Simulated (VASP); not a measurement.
## KF: band edges, masses and strain

Aim: the gap of KF, the masses at its band edges and their response to strain. The start is a cell from a database of measured crystal structures.

Method: PBE; plane waves and PAW (K_sv, F), in the first sound run; inputs show where later runs differ, in VASP 6.6.1.

Report form: the programs' logs are mostly left out.

### Step 1. The structure

It takes space group Fm-3m (No. 225, cubic). The conventional cell has a = 5.344 Å, b = 5.344 Å, c = 5.344 Å, α = 90.00°, β = 90.00°, γ = 90.00°. Nearest to K lie 6 F at 2.67 Å. Nearest to F lie 6 K at 2.67 Å. Farther neighbours and most contacts between anions are not listed.

Coordinates:

```
K F
1.0
     0.00000    2.67185    2.67185
     2.67185    0.00000    2.67185
     2.67185    2.67185    0.00000
K F
1 1
Direct
  0.00000 0.00000 0.00000
  0.50000 0.50000 0.50000
```

### Step 2. Relaxation of the atoms

The cell is kept as given; the atoms are relaxed first, so that no residual force shifts the band edges.

Contents of INCAR:

```
SYSTEM = KF
PREC = Accurate
ENCUT = 520
EDIFF = 1E-06
NELM = 100
ISMEAR = 0
SIGMA = 0.02
LREAL = .FALSE.
ALGO = Normal
GGA = PE
NBANDS = 14
LORBIT = 11
LWAVE = .FALSE.
LCHARG = .FALSE.
KPAR = 4
IBRION = 2
NSW = 40
ISIF = 2
EDIFFG = -0.005
```

Contents of POSCAR:

```
KF
1.0
    0.0000000000      2.6718500000      2.6718500000
    2.6718500000      0.0000000000      2.6718500000
    2.6718500000      2.6718500000      0.0000000000
K F
1 1
Direct
    0.0000000000      0.0000000000      0.0000000000
    0.5000000000      0.5000000000      0.5000000000
```

Contents of KPOINTS:

```
Automatic mesh
0
Gamma
10 10 10
0 0 0
```

Potentials, in the order of the species: K_sv and F (PBE family, release 64).

The run is started by

```console
$ mpirun -np 4 vasp_std
```

It took 8 s on 4 MPI ranks of AMD EPYC 7R43, shared host; peak memory 0.55 GiB.

The gap is read on the k-mesh alone, so it is an upper bound where the band edges lie off the mesh. The run keeps the 48 symmetry operations of its start, so it cannot find a distortion of lower symmetry.

The forces vanish from the start, and no atom moves.

Numbers from this step:

```
SCF cycles                     : 13
electrons                      : 16
bands                          : 14
irreducible k-points           : 47
symmetry operations            : 48
free energy (TOTEN)            : -8.290 eV
Fermi energy                   : -2.669 eV
pressure                       : 1.399 GPa
metallic                       : no
valence top at k               : 0, 0, 0
conduction bottom at k         : 0, 0, 0
least direct gap at k          : 0, 0, 0
gap on the k-mesh              : 6.165 eV
least direct gap on the k-mesh : 6.165 eV
```

### Step 3. Bands on a dense mesh

A dense even mesh and a path are solved together, since either alone can miss a band edge.

Edit INCAR of step 2 so:

```diff
@@ -10,3 +10,3 @@
 GGA = PE
-NBANDS = 14
+NBANDS = 20
 LORBIT = 11
@@ -15,5 +15,2 @@
 KPAR = 4
-IBRION = 2
-NSW = 40
 ISIF = 2
-EDIFFG = -0.005
```

POSCAR is that of step 2.

Contents of KPOINTS:

```
Automatic mesh
0
Gamma
12 12 12
0 0 0
```

Contents of KPOINTS_OPT:

```
Line mode
24
Line-mode
Reciprocal
  0.00000000   0.00000000   0.00000000 GAMMA
  0.50000000   0.00000000   0.50000000 X

  0.50000000   0.00000000   0.50000000 X
  0.50000000   0.25000000   0.75000000 W

  0.50000000   0.25000000   0.75000000 W
  0.37500000   0.37500000   0.75000000 K

  0.37500000   0.37500000   0.75000000 K
  0.00000000   0.00000000   0.00000000 GAMMA

  0.00000000   0.00000000   0.00000000 GAMMA
  0.50000000   0.50000000   0.50000000 L

  0.50000000   0.50000000   0.50000000 L
  0.62500000   0.25000000   0.62500000 U

  0.62500000   0.25000000   0.62500000 U
  0.50000000   0.25000000   0.75000000 W

  0.50000000   0.25000000   0.75000000 W
  0.50000000   0.50000000   0.50000000 L

  0.50000000   0.50000000   0.50000000 L
  0.37500000   0.37500000   0.75000000 K

  0.62500000   0.25000000   0.62500000 U
  0.50000000   0.00000000   0.50000000 X
```

The run is started by

```console
$ mpirun -np 4 vasp_std
```

Elapsed: 40 s, on 4 MPI ranks; peak memory 0.76 GiB.

Numbers from this step:

```yaml
bands: 20
irreducible_k_points: 72
fermi_energy: -2.615 eV
pressure: 1.405 GPa
least_gap_on_mesh_and_path: 6.165 eV
least_direct_gap_on_mesh_and_path: 6.165 eV
```

Electronic bands along the path, in eV, zero at the valence-band top; v1 is the highest filled band, c1 the lowest empty one:

| point | v3 | v2 | v1 | c1 | c2 | c3 | c4 |
| --- | --- | --- | --- | --- | --- | --- | --- |
| Γ | 0.00 | 0.00 | 0.00 | 6.17 | 10.68 | 10.68 | 10.68 |
| 0.48 of the way | -0.48 | -0.05 | -0.05 | 7.85 | 9.25 | 12.03 | 12.03 |
| X | -0.21 | -0.06 | -0.06 | 8.20 | 10.30 | 11.81 | 13.61 |
| 0.48 of the way | -0.22 | -0.21 | -0.09 | 8.60 | 10.68 | 11.10 | 13.59 |
| W | -0.40 | -0.17 | -0.17 | 9.73 | 9.73 | 11.20 | 13.41 |
| 0.52 of the way | -0.37 | -0.19 | -0.17 | 9.15 | 10.41 | 11.12 | 13.51 |
| K | -0.34 | -0.20 | -0.20 | 8.95 | 10.73 | 11.07 | 13.60 |
| 0.48 of the way | -0.56 | -0.29 | -0.09 | 8.35 | 9.82 | 11.72 | 11.75 |
| Γ | 0.00 | 0.00 | 0.00 | 6.17 | 10.68 | 10.68 | 10.68 |
| 0.52 of the way | -0.46 | -0.19 | -0.19 | 7.79 | 10.07 | 11.46 | 11.46 |
| L | -0.79 | -0.35 | -0.35 | 9.07 | 10.61 | 12.07 | 12.07 |
| 0.48 of the way | -0.62 | -0.30 | -0.28 | 9.29 | 10.24 | 11.81 | 12.49 |
| U | -0.34 | -0.20 | -0.20 | 8.95 | 10.73 | 11.07 | 13.60 |
| 0.52 of the way | -0.38 | -0.19 | -0.17 | 9.19 | 10.36 | 11.13 | 13.50 |
| W | -0.40 | -0.17 | -0.17 | 9.73 | 9.73 | 11.20 | 13.41 |
| 0.52 of the way | -0.58 | -0.28 | -0.26 | 9.38 | 10.12 | 11.71 | 12.66 |
| L | -0.79 | -0.35 | -0.35 | 9.07 | 10.61 | 12.07 | 12.07 |
| 0.52 of the way | -0.60 | -0.30 | -0.27 | 9.31 | 10.21 | 11.76 | 12.56 |
| K | -0.34 | -0.20 | -0.20 | 8.95 | 10.73 | 11.07 | 13.60 |
| jump to U | -0.34 | -0.20 | -0.20 | 8.95 | 10.73 | 11.07 | 13.60 |
| 0.52 of the way | -0.21 | -0.13 | -0.10 | 8.40 | 10.51 | 11.44 | 13.62 |
| X | -0.21 | -0.06 | -0.06 | 8.20 | 10.30 | 11.81 | 13.61 |

Of the projections kept (K, F), the largest for each band there; the rest of the weight can lie on other orbitals:

| point | v3 | v2 | v1 | c1 | c2 | c3 | c4 |
| --- | --- | --- | --- | --- | --- | --- | --- |
| Γ | F 0.99 | F 0.99 | F 0.99 | K 0.70 | K 1.00 | K 1.00 | K 1.00 |
| X | F 0.93 | F 0.97 | F 0.97 | K 1.00 | K 0.88 | K 0.53 | K 1.00 |
| W | F 0.98 | F 0.94 | F 0.94 | K 0.85 | K 0.85 | K 0.91 | K 0.84 |
| K | F 0.96 | F 0.93 | F 0.97 | K 0.89 | K 0.76 | K 0.88 | K 0.93 |
| Γ | F 0.99 | F 0.99 | F 0.99 | K 0.70 | K 1.00 | K 1.00 | K 1.00 |
| L | F 0.97 | F 0.98 | F 0.98 | K 0.62 | K 0.85 | K 0.90 | K 0.90 |

At this level the gap is 6.17 eV.

The path shows a direct gap of 6.17 eV (valence top at Γ, conduction bottom at Γ).

### Step 4. Effective masses

Masses follow from the curvature at each edge; two step lengths test the parabola and the numerical noise.

Contents of INCAR:

```
SYSTEM = KF
PREC = Accurate
ENCUT = 520
EDIFF = 1E-08
NELM = 100
ISMEAR = 0
SIGMA = 0.02
LREAL = .FALSE.
ALGO = Normal
GGA = PE
NBANDS = 14
LORBIT = 11
LWAVE = .FALSE.
LCHARG = .FALSE.
KPAR = 4
```

POSCAR is that of step 3.

Contents of KPOINTS:

```
Automatic mesh
0
Gamma
10 10 10
0 0 0
```

Contents of KPOINTS_OPT:

```
points round the band edges
26
Reciprocal
  0.0000000000   0.0000000000   0.0000000000 1
  0.0000000000   0.0000000000   0.0000000000 1
  0.0000000000  -0.0034019051  -0.0034019051 1
  0.0000000000   0.0034019051   0.0034019051 1
 -0.0034019051   0.0000000000  -0.0034019051 1
  0.0034019051   0.0000000000   0.0034019051 1
 -0.0034019051  -0.0034019051   0.0000000000 1
  0.0034019051   0.0034019051   0.0000000000 1
  0.0000000000  -0.0127571440  -0.0127571440 1
  0.0000000000   0.0127571440   0.0127571440 1
 -0.0127571440   0.0000000000  -0.0127571440 1
  0.0127571440   0.0000000000   0.0127571440 1
 -0.0127571440  -0.0127571440   0.0000000000 1
  0.0127571440   0.0127571440   0.0000000000 1
  0.0000000000  -0.0034019051  -0.0034019051 1
  0.0000000000   0.0034019051   0.0034019051 1
 -0.0034019051   0.0000000000  -0.0034019051 1
  0.0034019051   0.0000000000   0.0034019051 1
 -0.0034019051  -0.0034019051   0.0000000000 1
  0.0034019051   0.0034019051   0.0000000000 1
  0.0000000000  -0.0127571440  -0.0127571440 1
  0.0000000000   0.0127571440   0.0127571440 1
 -0.0127571440   0.0000000000  -0.0127571440 1
  0.0127571440   0.0000000000   0.0127571440 1
 -0.0127571440  -0.0127571440   0.0000000000 1
  0.0127571440   0.0127571440   0.0000000000 1
```

The run is started by

```console
$ mpirun -np 4 vasp_std
```

Elapsed: 11 s, on 4 MPI ranks; peak memory 0.62 GiB.

This step gave:

- SCF cycles: 15
- bands: 14
- irreducible k-points: 47
- Fermi energy: -2.669 eV
- pressure: 1.422 GPa

Central differences; holes have negative curvature. Effective masses along the Cartesian axes:

| edge | band from the gap | direction | step (Å⁻¹) | mass (electron masses) |
| --- | --- | --- | --- | --- |
| VBM | -1 | x | 0.008 | -15.19 |
| VBM | -2 | x | 0.008 | -10.8 |
| VBM | -3 | x | 0.008 | -1.09 |
| VBM | -1 | y | 0.008 | -15.19 |
| VBM | -2 | y | 0.008 | -10.8 |
| VBM | -3 | y | 0.008 | -1.09 |
| VBM | -1 | z | 0.008 | -15.19 |
| VBM | -2 | z | 0.008 | -10.8 |
| VBM | -3 | z | 0.008 | -1.09 |
| VBM | -1 | x | 0.03 | -15.22 |
| VBM | -2 | x | 0.03 | -14.79 |
| VBM | -3 | x | 0.03 | -1.063 |
| VBM | -1 | y | 0.03 | -15.22 |
| VBM | -2 | y | 0.03 | -14.79 |
| VBM | -3 | y | 0.03 | -1.063 |
| VBM | -1 | z | 0.03 | -15.22 |
| VBM | -2 | z | 0.03 | -14.79 |
| VBM | -3 | z | 0.03 | -1.063 |
| CBM | 1 | x | 0.008 | 0.5417 |
| CBM | 1 | y | 0.008 | 0.5417 |
| CBM | 1 | z | 0.008 | 0.5417 |
| CBM | 1 | x | 0.03 | 0.5461 |
| CBM | 1 | y | 0.03 | 0.5461 |
| CBM | 1 | z | 0.03 | 0.5461 |

The run ends at a pressure of 1.42 GPa.

### Step 5. Bands with spin-orbit coupling

This step: PBE, spin-orbit coupling; plane waves and PAW (K_sv, F) (VASP 6.6.1).

Spin-orbit coupling can split and shift the band edges, more so for heavy elements, so the bands are solved again with spinors.

Contents of INCAR:

```
SYSTEM = KF
PREC = Accurate
ENCUT = 520
EDIFF = 1E-06
NELM = 100
ISMEAR = 0
SIGMA = 0.02
LREAL = .FALSE.
ALGO = Normal
GGA = PE
LNONCOLLINEAR = .TRUE.
MAGMOM = 0 0 0 0 0 0
NBANDS = 28
GGA_COMPAT = .FALSE.
LASPH = .TRUE.
LSORBIT = .TRUE.
LORBIT = 11
LWAVE = .FALSE.
LCHARG = .FALSE.
KPAR = 4
ISIF = 2
```

POSCAR is that of step 4.

KPOINTS is that of step 4.

Contents of KPOINTS_OPT:

```
Line mode
16
Line-mode
Reciprocal
  0.00000000   0.00000000   0.00000000 GAMMA
  0.50000000   0.00000000   0.50000000 X

  0.50000000   0.00000000   0.50000000 X
  0.50000000   0.25000000   0.75000000 W

  0.50000000   0.25000000   0.75000000 W
  0.37500000   0.37500000   0.75000000 K

  0.37500000   0.37500000   0.75000000 K
  0.00000000   0.00000000   0.00000000 GAMMA

  0.00000000   0.00000000   0.00000000 GAMMA
  0.50000000   0.50000000   0.50000000 L

  0.50000000   0.50000000   0.50000000 L
  0.62500000   0.25000000   0.62500000 U

  0.62500000   0.25000000   0.62500000 U
  0.50000000   0.25000000   0.75000000 W

  0.50000000   0.25000000   0.75000000 W
  0.50000000   0.50000000   0.50000000 L

  0.50000000   0.50000000   0.50000000 L
  0.37500000   0.37500000   0.75000000 K

  0.62500000   0.25000000   0.62500000 U
  0.50000000   0.00000000   0.50000000 X
```

The run is started by

```console
$ mpirun -np 4 vasp_ncl
```

Elapsed: 94 s, on 4 MPI ranks; peak memory 1.2 GiB; 6.2 min of CPU time.

LASPH is switched on together with spin-orbit coupling, so the change from the scalar run holds both.

This step gave:

* SCF cycles: 14
* bands: 28
* free energy (TOTEN): -8.294 eV
* Fermi energy: -2.608 eV
* pressure: 1.431 GPa
* least gap on mesh and path: 6.144 eV
* least direct gap on mesh and path: 6.144 eV

The spin moment in the PAW sphere vanishes on all atoms.

On-site spin-orbit energy by atom:

| atom | on-site spin-orbit energy (eV) |
| --- | --- |
| K1 | -0.0080 |
| F2 | -0.0004 |

The electronic bands at the labelled points (eV, zero at the valence-band top; v1 is the highest filled band, c1 the lowest empty one):

| point | v4 | v3 | v2 | v1 | c1 | c2 | c3 | c4 |
| --- | --- | --- | --- | --- | --- | --- | --- | --- |
| Γ | 0.00 | 0.00 | 0.00 | 0.00 | 6.14 | 6.14 | 10.66 | 10.66 |
| 0.47 of the way | -0.09 | -0.09 | -0.04 | -0.04 | 7.76 | 7.76 | 9.27 | 9.27 |
| X | -0.10 | -0.10 | -0.06 | -0.06 | 8.18 | 8.18 | 10.28 | 10.28 |
| 0.47 of the way | -0.22 | -0.22 | -0.11 | -0.11 | 8.56 | 8.56 | 10.65 | 10.65 |
| W | -0.20 | -0.20 | -0.17 | -0.17 | 9.71 | 9.71 | 9.71 | 9.71 |
| 0.53 of the way | -0.21 | -0.21 | -0.18 | -0.18 | 9.12 | 9.12 | 10.40 | 10.40 |
| K | -0.23 | -0.23 | -0.20 | -0.20 | 8.93 | 8.93 | 10.71 | 10.71 |
| 0.47 of the way | -0.31 | -0.31 | -0.11 | -0.11 | 8.40 | 8.40 | 9.79 | 9.79 |
| Γ | 0.00 | 0.00 | 0.00 | 0.00 | 6.14 | 6.14 | 10.66 | 10.66 |
| 0.47 of the way | -0.20 | -0.20 | -0.16 | -0.16 | 7.49 | 7.49 | 10.10 | 10.10 |
| L | -0.38 | -0.38 | -0.35 | -0.35 | 9.05 | 9.05 | 10.58 | 10.58 |
| 0.47 of the way | -0.33 | -0.33 | -0.29 | -0.29 | 9.26 | 9.26 | 10.23 | 10.23 |
| U | -0.23 | -0.23 | -0.20 | -0.20 | 8.93 | 8.93 | 10.71 | 10.71 |
| 0.53 of the way | -0.21 | -0.21 | -0.18 | -0.18 | 9.18 | 9.18 | 10.32 | 10.32 |
| W | -0.20 | -0.20 | -0.17 | -0.17 | 9.71 | 9.71 | 9.71 | 9.71 |
| 0.53 of the way | -0.32 | -0.32 | -0.28 | -0.28 | 9.34 | 9.34 | 10.12 | 10.12 |
| L | -0.38 | -0.38 | -0.35 | -0.35 | 9.05 | 9.05 | 10.58 | 10.58 |
| 0.53 of the way | -0.32 | -0.32 | -0.28 | -0.28 | 9.29 | 9.29 | 10.19 | 10.19 |
| K | -0.23 | -0.23 | -0.20 | -0.20 | 8.93 | 8.93 | 10.71 | 10.71 |
| jump to U | -0.23 | -0.23 | -0.20 | -0.20 | 8.93 | 8.93 | 10.71 | 10.71 |
| 0.53 of the way | -0.16 | -0.16 | -0.10 | -0.10 | 8.37 | 8.37 | 10.48 | 10.48 |
| X | -0.10 | -0.10 | -0.06 | -0.06 | 8.18 | 8.18 | 10.28 | 10.28 |

Of the projections kept (K, F), the largest for each band there; the rest of the weight can lie on other orbitals:

| point | v4 | v3 | v2 | v1 | c1 | c2 | c3 | c4 |
| --- | --- | --- | --- | --- | --- | --- | --- | --- |
| Γ | F 0.99 | F 0.99 | F 0.99 | F 0.99 | K 0.70 | K 0.70 | K 1.00 | K 1.00 |
| X | F 0.97 | F 0.97 | F 0.96 | F 0.96 | K 1.00 | K 1.00 | K 0.88 | K 0.88 |
| W | F 0.94 | F 0.94 | F 0.94 | F 0.94 | K 0.85 | K 0.85 | K 0.85 | K 0.85 |
| K | F 0.95 | F 0.95 | F 0.95 | F 0.95 | K 0.89 | K 0.89 | K 0.76 | K 0.76 |
| Γ | F 0.99 | F 0.99 | F 0.99 | F 0.99 | K 0.70 | K 0.70 | K 1.00 | K 1.00 |
| L | F 0.98 | F 0.98 | F 0.98 | F 0.98 | K 0.62 | K 0.62 | K 0.85 | K 0.85 |

### Step 6. Effective masses with spin-orbit coupling

The masses are taken again with the coupling, at the edges of the step before.

Edit INCAR of step 5 so:

```diff
@@ -3,3 +3,3 @@
 ENCUT = 520
-EDIFF = 1E-06
+EDIFF = 1E-08
 NELM = 100
@@ -20,2 +20 @@
 KPAR = 4
-ISIF = 2
```

POSCAR is that of step 5.

KPOINTS is that of step 5.

Contents of KPOINTS_OPT:

```
points round the band edges
26
Reciprocal
  0.0000000000   0.0000000000   0.0000000000 1
  0.0000000000   0.0000000000   0.0000000000 1
  0.0000000000  -0.0034019051  -0.0034019051 1
  0.0000000000   0.0034019051   0.0034019051 1
 -0.0034019051   0.0000000000  -0.0034019051 1
  0.0034019051   0.0000000000   0.0034019051 1
 -0.0034019051  -0.0034019051   0.0000000000 1
  0.0034019051   0.0034019051   0.0000000000 1
  0.0000000000  -0.0127571440  -0.0127571440 1
  0.0000000000   0.0127571440   0.0127571440 1
 -0.0127571440   0.0000000000  -0.0127571440 1
  0.0127571440   0.0000000000   0.0127571440 1
 -0.0127571440  -0.0127571440   0.0000000000 1
  0.0127571440   0.0127571440   0.0000000000 1
  0.0000000000  -0.0034019051  -0.0034019051 1
  0.0000000000   0.0034019051   0.0034019051 1
 -0.0034019051   0.0000000000  -0.0034019051 1
  0.0034019051   0.0000000000   0.0034019051 1
 -0.0034019051  -0.0034019051   0.0000000000 1
  0.0034019051   0.0034019051   0.0000000000 1
  0.0000000000  -0.0127571440  -0.0127571440 1
  0.0000000000   0.0127571440   0.0127571440 1
 -0.0127571440   0.0000000000  -0.0127571440 1
  0.0127571440   0.0000000000   0.0127571440 1
 -0.0127571440  -0.0127571440   0.0000000000 1
  0.0127571440   0.0127571440   0.0000000000 1
```

The run is started by

```console
$ mpirun -np 4 vasp_ncl
```

Wall time 64 s (4 MPI ranks); peak memory 1.2 GiB.

This step gave:

- SCF cycles: 17
- Fermi energy: -2.623 eV
- pressure: 1.421 GPa

The spin moment in the PAW sphere vanishes on all atoms.

On-site spin-orbit energy by atom:

| atom | on-site spin-orbit energy (eV) |
| --- | --- |
| K1 | -0.0080 |
| F2 | -0.0004 |

Central differences; holes have negative curvature. Effective masses along the Cartesian axes:

| edge | band from the gap | direction | step (Å⁻¹) | mass (electron masses) |
| --- | --- | --- | --- | --- |
| VBM | -1 | x | 0.008 | -14.83 |
| VBM | -2 | x | 0.008 | -14.83 |
| VBM | -3 | x | 0.008 | -1.526 |
| VBM | -4 | x | 0.008 | -1.526 |
| VBM | -1 | y | 0.008 | -14.83 |
| VBM | -2 | y | 0.008 | -14.83 |
| VBM | -3 | y | 0.008 | -1.526 |
| VBM | -4 | y | 0.008 | -1.526 |
| VBM | -1 | z | 0.008 | -14.83 |
| VBM | -2 | z | 0.008 | -14.83 |
| VBM | -3 | z | 0.008 | -1.526 |
| VBM | -4 | z | 0.008 | -1.526 |
| VBM | -1 | x | 0.03 | -15.29 |
| VBM | -2 | x | 0.03 | -15.29 |
| VBM | -3 | x | 0.03 | -1.545 |
| VBM | -4 | x | 0.03 | -1.545 |
| VBM | -1 | y | 0.03 | -15.29 |
| VBM | -2 | y | 0.03 | -15.29 |
| VBM | -3 | y | 0.03 | -1.545 |
| VBM | -4 | y | 0.03 | -1.545 |
| VBM | -1 | z | 0.03 | -15.29 |
| VBM | -2 | z | 0.03 | -15.29 |
| VBM | -3 | z | 0.03 | -1.545 |
| VBM | -4 | z | 0.03 | -1.545 |
| CBM | 1 | x | 0.008 | 0.5417 |
| CBM | 2 | x | 0.008 | 0.5417 |
| CBM | 1 | y | 0.008 | 0.5417 |
| CBM | 2 | y | 0.008 | 0.5417 |
| CBM | 1 | z | 0.008 | 0.5417 |
| CBM | 2 | z | 0.008 | 0.5417 |
| CBM | 1 | x | 0.03 | 0.5461 |
| CBM | 2 | x | 0.03 | 0.5461 |
| CBM | 1 | y | 0.03 | 0.5461 |
| CBM | 2 | y | 0.03 | 0.5461 |
| CBM | 1 | z | 0.03 | 0.5461 |
| CBM | 2 | z | 0.03 | 0.5461 |

### Step 7. Dielectric tensor, Born charges and zone-centre modes

This step: PBE; plane waves and PAW (K_sv, F) (VASP 6.6.1).

Perturbation theory gives the screening, the Born charges and the zone-centre modes; it wants a tight threshold.

Contents of INCAR:

```
SYSTEM = KF
PREC = Accurate
ENCUT = 520
EDIFF = 1E-08
NELM = 100
ISMEAR = 0
SIGMA = 0.02
LREAL = .FALSE.
ALGO = Normal
GGA = PE
NBANDS = 14
LORBIT = 11
LWAVE = .FALSE.
LCHARG = .FALSE.
KPAR = 4
IBRION = 8
LEPSILON = .TRUE.
```

POSCAR is that of step 6.

Contents of KPOINTS:

```
Automatic mesh
0
Gamma
12 12 12
0 0 0
```

The run is started by

```console
$ mpirun -np 4 vasp_std
```

The job ended after 5.5 min (4 MPI ranks; peak memory 1.4 GiB; 22 min of CPU time).

Energies printed during the response cycles are not total energies of the cell.

Numbers from this step:

```yaml
bands: 14
irreducible_k_points: 72
pressure_of_the_cell: 1.422 GPa
largest_force_of_the_cell: 0 eV/Å
fermi_energy: -2.656 eV
gap_on_the_k_mesh: 6.166 eV
least_direct_gap_on_the_k_mesh: 6.166 eV
```

Electronic dielectric tensor with local fields:

```
1.98 0.00 0.00
0.00 1.98 0.00
0.00 0.00 1.98
```

Ionic part of the static dielectric tensor:

```
3.72 0.00 0.00
0.00 3.72 0.00
0.00 0.00 3.72
```

Born effective charge (e), principal values of the symmetric part by kind of site:

| atom | atoms with these values | low | middle | high | mean |
| --- | --- | --- | --- | --- | --- |
| K1 | 1 | 1.14 | 1.14 | 1.14 | 1.14 |
| F2 | 1 | -1.14 | -1.14 | -1.14 | -1.14 |

In full for K1:

```
1.14 0.00 0.00
0.00 1.14 0.00
0.00 0.00 1.14
```

Lines of the infrared spectrum (strongest = 100):

| position (cm⁻¹) | lines merged | squared mode dipole, relative |
| --- | --- | --- |
| 187 | 3 | 100 |

Transverse limit, no LO-TO splitting. The modes at Γ (shares of kinetic energy by element, %):

| mode | frequency (cm⁻¹) | symmetry | IR | K % | F % |
| --- | --- | --- | --- | --- | --- |
| 1 | -0.3 | acoustic | 2.8e-7 | 67 | 33 |
| 2 | -0.3 | acoustic | 2.8e-7 | 67 | 33 |
| 3 | -0.3 | acoustic | 2.8e-7 | 67 | 33 |
| 4 | 187.2 | T1u | 0.10 | 33 | 67 |
| 5 | 187.2 | T1u | 0.10 | 33 | 67 |
| 6 | 187.2 | T1u | 0.10 | 33 | 67 |

Displacements in mode 4 (187.2 cm⁻¹), the largest set to 1:
```
K1   0.00  0.00 -0.49
F2   0.00  0.00  1.00
```

(Part 1 of 3 ends here.)

[Lines on the potential files, build, host, timing and source positions are cut from VASP's logs without a mark.]

[Logs are printed without paths, hosts, clocks, repeated set-up lines and the standing remarks that a program may print on its own settings, such as how far it seeks lower states.]

[Hosts, paths, dates, database ids (printed as entryN), source tags and the programs' standing remarks are cut or masked in the printed files.]

[In band tables of VASP the shares of atoms and orbitals are scaled to a sum of 1 inside the atoms' spheres.]
